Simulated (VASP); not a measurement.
**RbCl: NMR shieldings**

What are the shielding tensors of RbCl? The cell is of the CsCl type, one of the forms listed for this formula. The start is a cell from a database of measured crystal structures.

Main program and level: VASP 6.6.1; LDA; plane waves and PAW (Rb_sv, Cl), in the first sound run; inputs show where later runs differ.

### Step 1. The starting structure

It takes space group Pm-3m (No. 221, cubic). The conventional cell has a = 3.740 Å, b = 3.740 Å, c = 3.740 Å, α = 90.00°, β = 90.00°, γ = 90.00°. Rb has 8 Cl at 3.24 Å nearest. Nearest to Cl lie 8 Rb at 3.24 Å. Farther neighbours and most contacts between anions are not listed.

### Step 2. Ground state

Linear response needs an insulator, so the gap is checked first.

Input file INCAR:

```
SYSTEM = RbCl
PREC = Accurate
ENCUT = 400
EDIFF = 1E-07
NELM = 100
ISMEAR = 0
SIGMA = 0.01
LREAL = .FALSE.
ALGO = Normal
GGA = CA
NBANDS = 14
LORBIT = 11
LWAVE = .FALSE.
LCHARG = .FALSE.
KPAR = 4
```

Input file POSCAR:

```
RbCl
1.0
    3.7400000000      0.0000000000      0.0000000000
    0.0000000000      3.7400000000      0.0000000000
    0.0000000000      0.0000000000      3.7400000000
Rb Cl
1 1
Direct
    0.0000000000      0.0000000000      0.0000000000
    0.5000000000      0.5000000000      0.5000000000
```

Input file KPOINTS:

```
Automatic mesh
0
Gamma
5 5 5
0 0 0
```

Potentials, in the order of the species: Rb_sv and Cl (PBE family, release 64).

Launch:

```
> mpirun -np 4 vasp_std
```

Log:

```text
[banner, memory and clock lines left out]
running    4 mpi-ranks, on    1 nodes
 distrk:  each k-point on    1 cores,    4 groups
 distr:  one band on    1 cores,    1 groups

 POSCAR found type information on POSCAR RbCl
 POSCAR found :  2 types and       2 ions
|                                                                             |
|               ----> ADVICE to this user running VASP <----                  |
|                                                                             |
|     You enforced a specific xc type in the INCAR file but a different       |
|     [... a line on the potential file left out ...]
|     I HOPE YOU KNOW WHAT YOU ARE DOING!                                     |
|                                                                             |

 LDA part: xc-table for (Slater(with rela. corr.)+CA(PZ))
 , standard interpolation
 POSCAR, INCAR and KPOINTS ok, starting setup
 FFT: planning ... GRIDC
 FFT: planning ... GRID_SOFT
 FFT: planning ... GRID
 WAVECAR not read
 entering main loop
       N       E                     dE             d eps       ncg     rms          rms(c)
DAV:   1     0.628874753680E+02    0.62887E+02   -0.61637E+03   280   0.835E+02
DAV:   2    -0.433989943507E+01   -0.67227E+02   -0.64074E+02   416   0.170E+02
DAV:   3    -0.755870609117E+01   -0.32188E+01   -0.32120E+01   354   0.368E+01
DAV:   4    -0.762282758961E+01   -0.64121E-01   -0.64116E-01   394   0.557E+00
DAV:   5    -0.762350921678E+01   -0.68163E-03   -0.68162E-03   368   0.481E-01    0.358E+00
DAV:   6    -0.736367143493E+01    0.25984E+00   -0.27873E-01   328   0.353E+00    0.261E+00
DAV:   7    -0.732702810249E+01    0.36643E-01   -0.77872E-02   358   0.194E+00    0.138E+00
DAV:   8    -0.732321838741E+01    0.38097E-02   -0.12220E-02   364   0.686E-01    0.124E-01
DAV:   9    -0.732302599446E+01    0.19239E-03   -0.61485E-04   352   0.164E-01    0.691E-02
DAV:  10    -0.732303142712E+01   -0.54327E-05   -0.12222E-04   376   0.716E-02    0.172E-02
DAV:  11    -0.732303266184E+01   -0.12347E-05   -0.24773E-06   334   0.110E-02    0.695E-03
DAV:  12    -0.732303262529E+01    0.36550E-07   -0.96695E-07   334   0.777E-03
   1 F= -.73230326E+01 E0= -.73230326E+01  d E =-.280108E-68
```

The job ended after 2.6 s (4 MPI ranks of AMD EPYC 7R43, shared host; peak memory 0.35 GiB; 8 s of CPU time).

Lines that name or quote the potential files are left out of all logs, and their timing lines are given in words.

From OUTCAR (step 2):

```text
ion  position               nearest neighbor table
   1  0.000  0.000  0.000-   2 3.24   2 3.24   2 3.24   2 3.24   2 3.24   2 3.24   2 3.24   2 3.24

  LATTYP: Found a simple cubic cell.
 ALAT       =     3.7400000000

 Subroutine GETGRP returns: Found 48 space group operations
 (whereof 48 operations were pure point group operations)

The static configuration has the point symmetry O_h .

 Found     10 irreducible k-points:

   k-points           NKPTS =     10   k-points in BZ     NKDIM =     10   number of bands    NBANDS=     14

   dimension x,y,z NGX =    24 NGY =   24 NGZ =   24
   dimension x,y,z NGXF=    48 NGYF=   48 NGZF=   48

   ENCUT  =  400.0 eV  29.40 Ry    5.42 a.u.   6.10  6.10  6.10*2*pi/ulx,y,z

   NELECT =      16.0000    total number of electrons

 k-points in reciprocal lattice and weights: Automatic mesh
   0.00000000  0.00000000  0.00000000       0.008
   0.20000000  0.00000000  0.00000000       0.048
   0.40000000  0.00000000  0.00000000       0.048
   0.20000000  0.20000000  0.00000000       0.096
   0.40000000  0.20000000  0.00000000       0.192
   0.40000000  0.40000000  0.00000000       0.096
   0.20000000  0.20000000  0.20000000       0.064
   0.40000000  0.20000000  0.20000000       0.192
   0.40000000  0.40000000  0.20000000       0.192
   0.40000000  0.40000000  0.40000000       0.064

 average (electrostatic) potential at core
       1 -36.3621       2 -93.0196

 E-fermi :  -0.1196

 k-point     1 :       0.0000    0.0000    0.0000
  band No.  band energies     occupation
    ...
      4      -8.3013      2.00000
      5      -8.3013      2.00000
      6      -0.2486      2.00000
      7      -0.2486      2.00000
      8      -0.2486      2.00000
      9       5.1322      0.00000
     10       5.5565      0.00000
     11       5.5565      0.00000
     12      11.1655      0.00000
     13      11.1655      0.00000
    ...

 k-point     2 :       0.2000    0.0000    0.0000
  band No.  band energies     occupation
    ...
      4      -8.2571      2.00000
      5      -8.2571      2.00000
      6      -1.0450      2.00000
      7      -0.3271      2.00000
      8      -0.3271      2.00000
      9       5.9222      0.00000
     10       6.1869      0.00000
     11       6.6645      0.00000
     12      10.9353      0.00000
     13      10.9353      0.00000
    ...

 k-point     3 :       0.4000    0.0000    0.0000
  band No.  band energies     occupation
    ...
      4      -8.1833      2.00000
      5      -8.1833      2.00000
      6      -2.0283      2.00000
      7      -0.4608      2.00000
      8      -0.4608      2.00000
      9       6.8603      0.00000
     10       8.0882      0.00000
     11       8.5319      0.00000
     12       9.8962      0.00000
     13      10.9237      0.00000
    ...

  Total        0.3908609      0.3908609      0.3908609      0.0000000      0.0000000      0.0000000
  in kB       11.9706586     11.9706586     11.9706586      0.0000000      0.0000000      0.0000000
  external PRESSURE =      11.9706586 kB  Pullay stress =       0.0000000 kB

  energy-cutoff  :      400.00
  volume of cell :       52.31
      direct lattice vectors                 reciprocal lattice vectors
     3.740000000  0.000000000  0.000000000     0.267379679  0.000000000  0.000000000
     0.000000000  3.740000000  0.000000000     0.000000000  0.267379679  0.000000000
     0.000000000  0.000000000  3.740000000     0.000000000  0.000000000  0.267379679

 POSITION                                       TOTAL-FORCE (eV/Angst)
 -----------------------------------------------------------------------------------
      0.00000      0.00000      0.00000         0.000000      0.000000      0.000000
      1.87000      1.87000      1.87000         0.000000      0.000000      0.000000
 -----------------------------------------------------------------------------------
    total drift:                                0.000000      0.000000     -0.000000

  FREE ENERGIE OF THE ION-ELECTRON SYSTEM (eV)
  ---------------------------------------------------
  free  energy   TOTEN  =        -7.3230326253 eV

  energy  without entropy=       -7.3230326253  energy(sigma->0) =       -7.32303263

 total charge
# of ion       s       p       d       tot
------------------------------------------
    1        1.938   5.359   0.036   7.334
    2        1.574   3.519   0.000   5.093
--------------------------------------------------
tot          3.513   8.878   0.036  12.427

[... 3 further parts left out ...]
```

The gap is read on the k-mesh alone, so it is an upper bound where the band edges lie off the mesh. The PAW data sets were made with PBE, though LDA sets exist; this is a small mismatch.

A gap read on the k-mesh alone can miss the band edges.

This step gave:

```
free energy (TOTEN)            : -7.323 eV
Fermi energy                   : -0.1196 eV
pressure                       : 1.197 GPa
gap on the k-mesh              : 5.374 eV
least direct gap on the k-mesh : 5.381 eV
```

The cell has a gap of 5.37 eV on this mesh. Spin-orbit coupling is left out, which can shift or reorder these edges.

[end of part 1 of 2]

[Lines on the potential files, build, host, timing and source positions are cut from VASP's logs without a mark.]

[Logs are printed without paths, hosts, clocks, repeated set-up lines and the standing remarks that a program may print on its own settings, such as how far it seeks lower states.]

[Hosts, paths, dates, database ids (printed as entryN), source tags and the programs' standing remarks are cut or masked in the printed files.]
